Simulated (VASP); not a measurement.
# NaFeO3 (Pm-3m) in VASP: notebook, part 2 of 2

VASP 6.6.1. The steps go on from the part before.

### 3 Single point, PBEsol+U, collinear spin, ferromagnetic start

INCAR reads:

```
  ALGO = Normal
  EDIFF = 1E-7
  ENCUT = 520
  GGA = PS
  ISIF = 2
  ISMEAR = -1
  ISPIN = 2
  LASPH = T
  LCHARG = F
  LDAU = T
  LDAUJ = 0 0 0
  LDAUL = -1 2 -1
  LDAUPRINT = 1
  LDAUTYPE = 2
  LDAUU = 0 3 0
  LMAXMIX = 4
  LORBIT = 11
  LREAL = F
  LWAVE = F
  MAGMOM = 0 3.5 0 0 0
  NBANDS = 28
  NELM = 150
  PREC = Accurate
  SIGMA = 0.1
```

KPOINTS reads:

```
k-points
0
Gamma
  7 7 7
```

POSCAR reads:

```
NaFeO3
1.0
    3.8304810000      0.0000000000      0.0000000000
    0.0000000000      3.8304810000      0.0000000000
    0.0000000000      0.0000000000      3.8304810000
Na Fe O
1 1 3
Direct
    0.0000000000      0.0000000000      0.0000000000
    0.5000000000      0.5000000000      0.5000000000
    0.5000000000      0.5000000000      0.0000000000
    0.5000000000      0.0000000000      0.5000000000
    0.0000000000      0.5000000000      0.5000000000
```

Potentials or basis: VASP PAW PBE potentials, release 64 (Na_pv, Fe, O).

Started as:

```console
$ cat potpaw_PBE.64/Na_pv/POTCAR potpaw_PBE.64/Fe/POTCAR potpaw_PBE.64/O/POTCAR > POTCAR
$ mpirun -np 1 vasp_std > vasp.out
```

OUTCAR:

```text
EDIFF = 1E-7
   ENCUT = 520
   GGA = PS
   ISIF = 2
   ISMEAR = -1
   ISPIN = 2
   LASPH = T
   LORBIT = 11
   LREAL = F
   NELM = 150
   PREC = Accurate

 ion  position               nearest neighbor table
   1  0.000  0.000  0.000-
   2  0.500  0.500  0.500-   3 1.92   4 1.92   5 1.92   3 1.92   4 1.92   5 1.92
   3  0.500  0.500  0.000-   2 1.92   2 1.92
   4  0.500  0.000  0.500-   2 1.92   2 1.92
   5  0.000  0.500  0.500-   2 1.92   2 1.92

  LATTYP: Found a simple cubic cell.
 ALAT       =     3.8304810000

  Lattice vectors:

 A1 = (   3.8304810000,   0.0000000000,   0.0000000000)
 A2 = (   0.0000000000,   3.8304810000,   0.0000000000)
 A3 = (   0.0000000000,   0.0000000000,   3.8304810000)

Analysis of symmetry for initial positions (statically):
=====================================================================
 Subroutine PRICEL returns:
 Original cell was already a primitive cell.

 Routine SETGRP: Setting up the symmetry group for a
 simple cubic supercell.

 Subroutine GETGRP returns: Found 48 space group operations
 (whereof 48 operations were pure point group operations)
 out of a pool of 48 trial point group operations.

The static configuration has the point symmetry O_h .

Analysis of symmetry for dynamics (positions and initial velocities):
=====================================================================
 Subroutine PRICEL returns:
 Original cell was already a primitive cell.

 Routine SETGRP: Setting up the symmetry group for a
 simple cubic supercell.

 Subroutine GETGRP returns: Found 48 space group operations
 (whereof 48 operations were pure point group operations)
 out of a pool of 48 trial point group operations.

The dynamic configuration has the point symmetry O_h .

Analysis of structural, dynamic, and magnetic symmetry:
=====================================================================
[... 196 lines left out ...]

 val. band max:        1.1462787582   @ k =   0.2857   0.2857   0.2857
 cond. band min:       1.2454027339   @ k =   0.4286   0.2857   0.2857
 fundamental gap:      0.0991239757
 Fermi energy:         1.2202390647

 spin component 1

 k-point     1 :       0.0000    0.0000    0.0000
  band No.  band energies     occupation
      1     -19.8509      1.00000
      2     -19.8509      1.00000
      3     -19.8509      1.00000
      4     -17.0480      1.00000
      5     -15.6294      1.00000
      6     -15.6294      1.00000
[... 609 lines left out ...]
     27      14.7030      0.00000
     28      17.1928      0.00000
 Fermi energy:         1.2202390647

 spin component 2

 k-point     1 :       0.0000    0.0000    0.0000
  band No.  band energies     occupation
      1     -19.8514      1.00000
      2     -19.8514      1.00000
      3     -19.8514      1.00000
      4     -16.3883      1.00000
      5     -14.7354      1.00000
      6     -14.7354      1.00000
[... 609 lines left out ...]
     27      15.1795      0.00000
     28      17.9124      0.00000

------------------------ aborting loop because EDIFF is reached ----------------------------------------

  FORCE on cell =-STRESS in cart. coord.  units (eV):
  Direction    XX          YY          ZZ          XY          YZ          ZX
  --------------------------------------------------------------------------------------
  -------------------------------------------------------------------------------------
  Total       -3.1748125     -3.1748125     -3.1748125      0.0000000      0.0000000     -0.0000000
  in kB      -90.5041980    -90.5041980    -90.5041980      0.0000000      0.0000000     -0.0000000
  external PRESSURE =     -90.5041980 kB  Pullay stress =       0.0000000 kB

 VOLUME and BASIS-vectors are now :
 -----------------------------------------------------------------------------
  energy-cutoff  :      520.00
  volume of cell :       56.20
      direct lattice vectors                 reciprocal lattice vectors
     3.830481000  0.000000000  0.000000000     0.261063819  0.000000000  0.000000000
     0.000000000  3.830481000  0.000000000     0.000000000  0.261063819  0.000000000
     0.000000000  0.000000000  3.830481000     0.000000000  0.000000000  0.261063819

 POSITION                                       TOTAL-FORCE (eV/Angst)
 -----------------------------------------------------------------------------------
      0.00000      0.00000      0.00000         0.000000      0.000000      0.000000
      1.91524      1.91524      1.91524         0.000000      0.000000      0.000000
      1.91524      1.91524      0.00000         0.000000      0.000000      0.000000
      1.91524      0.00000      1.91524         0.000000      0.000000      0.000000
      0.00000      1.91524      1.91524         0.000000      0.000000      0.000000
 -----------------------------------------------------------------------------------
    total drift:                                0.000000      0.000000      0.000000

  FREE ENERGIE OF THE ION-ELECTRON SYSTEM (eV)
  ---------------------------------------------------
  free  energy   TOTEN  =       -29.4553706498 eV

  energy  without entropy=      -29.3911173088  energy(sigma->0) =      -29.42324398

 total charge

# of ion       s       p       d       tot
------------------------------------------
    1        0.034   5.977   0.000   6.010
    2        0.432   0.698   5.949   7.078
    3        1.576   3.317   0.000   4.893
    4        1.576   3.317   0.000   4.893
    5        1.576   3.317   0.000   4.893
--------------------------------------------------
tot          5.193  16.626   5.949  27.768

 magnetization (x)

# of ion       s       p       d       tot
------------------------------------------
    1       -0.000  -0.000   0.000  -0.001
    2        0.015   0.011   3.344   3.369
    3        0.014   0.356   0.000   0.370
    4        0.014   0.356   0.000   0.370
    5        0.014   0.356   0.000   0.370
--------------------------------------------------
tot          0.056   1.077   3.344   4.477
```

OSZICAR:

```text
N       E                     dE             d eps       ncg     rms          rms(c)
DAV:   1     0.344129135692E+03    0.34413E+03   -0.15802E+04  2272   0.138E+03
DAV:   2     0.178644667021E-01   -0.34411E+03   -0.30770E+03  2312   0.379E+02
[... 12 lines left out ...]
DAV:  15    -0.294553655888E+02   -0.36751E-04   -0.30503E-04  2648   0.279E-01    0.983E-02
DAV:  16    -0.294553712102E+02   -0.56215E-05   -0.81572E-05  2800   0.149E-01    0.721E-02
DAV:  17    -0.294553706700E+02    0.54022E-06   -0.13261E-05  2708   0.542E-02    0.210E-02
DAV:  18    -0.294553707931E+02   -0.12302E-06   -0.11402E-06  2468   0.809E-03    0.141E-02
DAV:  19    -0.294553706700E+02    0.12307E-06   -0.92638E-07  2596   0.180E-02    0.469E-03
DAV:  20    -0.294553706498E+02    0.20173E-07   -0.60042E-08  1372   0.315E-03
   1 F= -.29455371E+02 E0= -.29423244E+02  d E =-.642533E-01  mag=     4.7460
```

It took 2.4 min on 1 thread of AMD EPYC 7R13, shared host; peak memory 0.17 GiB.

Results:

| Item | Value |
| --- | --- |
| Free energy | -29.4554 eV |
| Pressure | -9.1 GPa |
| Net moment | 4.75 μB per cell |
| Site moments | Na -0.00; Fe +3.37; O +0.37 μB |
| Valence electrons inside the program's atomic spheres | Na 6.01; Fe 7.08; O 4.89 |

Eigenvalues of the final occupation matrices:
```tsv
site	spin	trace	eigenvalues
site 2 d	1	4.66	0.85 0.85 0.99 0.99 0.99
site 2 d	2	1.32	0.21 0.21 0.21 0.35 0.35
```

Caveat: the cell stands under tension; the PAW data sets were made with another functional, which shifts forces and pressure a little; a cell with one magnetic atom can't hold antiferromagnetic order, which such compounds often take.

### 4 Single point, PBEsol+U, collinear spin, ferromagnetic start

INCAR reads:

```
SYSTEM = NaFeO3
PREC = Accurate ; ENCUT = 520
EDIFF = 1E-7 ; ISMEAR = -1
SIGMA = 0.1 ; LREAL = .FALSE.
LASPH = .TRUE. ; NELM = 150
ALGO = Normal ; ISIF = 2
LWAVE = .FALSE. ; LCHARG = .TRUE.
ISPIN = 2 ; MAGMOM = 0 3.5 0 0 0
LORBIT = 11 ; LMAXMIX = 4
LDAU = .TRUE. ; LDAUTYPE = 2
LDAUL = -1 2 -1 ; LDAUU = 0 5 0
LDAUJ = 0 0 0 ; LDAUPRINT = 1
GGA = PS ; LELF = .TRUE.
LVHAR = .TRUE. ; NBANDS = 28
```

KPOINTS reads:

```
regular mesh
0
G
  7 7 7
  0 0 0
```

POSCAR is that of step 3.

Started as:

```console
$ cat potpaw_PBE.64/Na_pv/POTCAR potpaw_PBE.64/Fe/POTCAR potpaw_PBE.64/O/POTCAR > POTCAR
$ mpirun -np 1 vasp_std > vasp.out
```

It took 2.7 min on 1 thread of AMD EPYC 7R13, shared host; peak memory 0.17 GiB.

It converged, with:

```
Free energy                                           : -28.3389 eV
Pressure                                              : -6.8 GPa
Net moment                                            : 4.95 μB per cell
Site moments                                          : Na -0.00; Fe +3.74; O +0.33 μB
Valence electrons inside the program's atomic spheres : Na 6.01; Fe 7.07; O 4.90
```

Levels at points of the mesh, in eV from the Fermi level:
Spin up:
```
           k point  band 15  band 16  band 17  band 18  band 19  band 20  band 21  band 22  band 23  band 24
(0.00, 0.00, 0.00)    -1.18    -1.18    -1.18    -0.78    -0.78    -0.78     5.85    10.90    12.07    12.07
```
Spin down:
| k point | band 12 | band 13 | band 14 | band 15 | band 16 | band 17 |
| --- | --- | --- | --- | --- | --- | --- |
| (0.00, 0.00, 0.00) | -0.33 | -0.17 | -0.17 | -0.17 | 1.56 | 1.56 |

Eigenvalues of the final occupation matrices:
| site | spin | trace | eigenvalues |
| --- | --- | --- | --- |
| site 2 d | 1 | 4.83 | 0.92 0.92 1.00 1.00 1.00 |
| site 2 d | 2 | 1.12 | 0.16 0.16 0.16 0.33 0.33 |

Caveat: the cell stands under tension; the PAW data sets were made with another functional, which shifts forces and pressure a little; a cell with one magnetic atom can't hold antiferromagnetic order, which such compounds often take. The state reached can hang on the start; a lower one may exist.

### 5 Single point, PBEsol+U, collinear spin, ferromagnetic start

INCAR reads:

```
SYSTEM = NaFeO3
ALGO = Normal ; EDIFF = 1E-6
ENCUT = 520 ; GGA = PS
ISIF = 2 ; ISMEAR = -1
ISPIN = 2 ; LASPH = .TRUE.
LCHARG = .TRUE. ; LDAU = .TRUE.
LDAUJ = 0 0 0 ; LDAUL = -1 2 -1
LDAUPRINT = 1 ; LDAUTYPE = 2
LDAUU = 0 7 0 ; LELF = .TRUE.
LMAXMIX = 4 ; LORBIT = 11
LREAL = .FALSE. ; LVHAR = .TRUE.
LWAVE = .FALSE. ; MAGMOM = 0 3.5 0 0 0
NBANDS = 28 ; NELM = 150
PREC = Accurate ; SIGMA = 0.1
```

KPOINTS reads:

```
k-points
0
G
  7 7 7
  0 0 0
```

POSCAR is that of step 4.

Potentials or basis: VASP PAW PBE potentials, release 64 (Na_pv, Fe, O).

Started as:

```console
$ cat potpaw_PBE.64/Na_pv/POTCAR potpaw_PBE.64/Fe/POTCAR potpaw_PBE.64/O/POTCAR > POTCAR
$ mpirun -np 1 vasp_std > vasp.out
```

OUTCAR:

```text
SYSTEM = NaFeO3
   EDIFF = 1E-6
   ENCUT = 520
   GGA = PS
   ISIF = 2
   ISMEAR = -1
   ISPIN = 2
   LASPH = .TRUE.
   LORBIT = 11
   LREAL = .FALSE.
   NELM = 150
   PREC = Accurate

 ion  position               nearest neighbor table
   1  0.000  0.000  0.000-
   2  0.500  0.500  0.500-   3 1.92   4 1.92   5 1.92   3 1.92   4 1.92   5 1.92
   3  0.500  0.500  0.000-   2 1.92   2 1.92
   4  0.500  0.000  0.500-   2 1.92   2 1.92
   5  0.000  0.500  0.500-   2 1.92   2 1.92

  LATTYP: Found a simple cubic cell.
 ALAT       =     3.8304810000

  Lattice vectors:

[... 1497 lines left out ...]
     0.000000000  3.830481000  0.000000000     0.000000000  0.261063819  0.000000000
     0.000000000  0.000000000  3.830481000     0.000000000  0.000000000  0.261063819

 POSITION                                       TOTAL-FORCE (eV/Angst)
 -----------------------------------------------------------------------------------
      0.00000      0.00000      0.00000         0.000000      0.000000      0.000000
      1.91524      1.91524      1.91524         0.000000      0.000000      0.000000
      1.91524      1.91524      0.00000         0.000000      0.000000      0.000000
      1.91524      0.00000      1.91524         0.000000      0.000000      0.000000
      0.00000      1.91524      1.91524         0.000000      0.000000      0.000000
 -----------------------------------------------------------------------------------
    total drift:                                0.000000      0.000000      0.000000

  FREE ENERGIE OF THE ION-ELECTRON SYSTEM (eV)
  ---------------------------------------------------
  free  energy   TOTEN  =       -27.4913198264 eV

  energy  without entropy=      -27.3917517185  energy(sigma->0) =      -27.44153577

 total charge

# of ion       s       p       d       tot
------------------------------------------
    1        0.035   5.977   0.000   6.012
    2        0.446   0.721   5.923   7.089
    3        1.576   3.330   0.000   4.906
    4        1.576   3.330   0.000   4.906
    5        1.576   3.330   0.000   4.906
--------------------------------------------------
tot          5.208  16.687   5.923  27.819

 magnetization (x)

# of ion       s       p       d       tot
------------------------------------------
    1       -0.001  -0.001   0.000  -0.002
    2        0.024   0.025   4.080   4.128
    3        0.012   0.304   0.000   0.316
    4        0.012   0.304   0.000   0.316
    5        0.012   0.304   0.000   0.316
--------------------------------------------------
tot          0.059   0.935   4.080   5.074
```

OSZICAR:

```text
N       E                     dE             d eps       ncg     rms          rms(c)
DAV:   1     0.345176636077E+03    0.34518E+03   -0.15867E+04  2280   0.138E+03
DAV:   2     0.364574388960E+01   -0.34153E+03   -0.30756E+03  2324   0.380E+02
DAV:   3    -0.377785394600E+02   -0.41424E+02   -0.40099E+02  2616   0.139E+02
[... 12 lines left out ...]
DAV:  16    -0.274912227066E+02   -0.69729E-03   -0.13117E-03  3264   0.445E-01    0.183E-01
DAV:  17    -0.274912922211E+02   -0.69514E-04   -0.30336E-04  2632   0.235E-01    0.487E-02
DAV:  18    -0.274913140520E+02   -0.21831E-04   -0.91466E-05  2968   0.704E-02    0.515E-02
DAV:  19    -0.274913181509E+02   -0.40990E-05   -0.71802E-06  2580   0.268E-02    0.328E-02
DAV:  20    -0.274913196473E+02   -0.14964E-05   -0.26816E-06  2320   0.214E-02    0.586E-03
DAV:  21    -0.274913198264E+02   -0.17911E-06   -0.98670E-07  1448   0.785E-03
   1 F= -.27491320E+02 E0= -.27441536E+02  d E =-.995681E-01  mag=     5.2244
```

It took 2.3 min on 1 thread of AMD EPYC 7R13, shared host; peak memory 0.17 GiB.

What came out:

| Property | Result |
| --- | --- |
| Free energy | -27.4913 eV |
| Pressure | -4.2 GPa |
| Net moment | 5.22 μB per cell |
| Site moments | Na -0.00; Fe +4.13; O +0.32 μB |
| Valence electrons inside the program's atomic spheres | Na 6.01; Fe 7.09; O 4.91 |

Eigenvalues of the final occupation matrices:
```tsv
site	spin	trace	eigenvalues
site 2 d	1	5.02	1.00 1.00 1.01 1.01 1.01
site 2 d	2	0.93	0.11 0.11 0.11 0.30 0.30
```

Caveat: the cell stands under tension; the PAW data sets were made with another functional, which shifts forces and pressure a little; a cell with one magnetic atom can't hold antiferromagnetic order, which such compounds often take. The state reached can hang on the start; a lower one may exist.

### 6 Summary

```csv
U,gap on the mesh (eV),pressure (GPa),moment (μB)
Fe d U = 1.0 eV,none,-12.6,4.24
Fe d U = 3.0 eV,none,-9.1,4.75
Fe d U = 5.0 eV,none,-6.8,4.95
Fe d U = 7.0 eV,none,-4.2,5.22
```

Alike in all rows: task single point; level PBEsol+U; potentials or basis VASP PAW PBE potentials, release 64 (Na_pv, Fe, O); spin collinear, ferromagnetic start; cell as given; k mesh 7 × 7 × 7; cutoff (eV) 520; smearing fermi-dirac 0.1 eV.

Caveats: the cell stands under tension; the PAW data sets were made with another functional, which shifts forces and pressure a little; a cell with one magnetic atom can't hold antiferromagnetic order, which such compounds often take.

Total energies depend on the potentials used, so only differences within one code and one set of settings carry meaning.
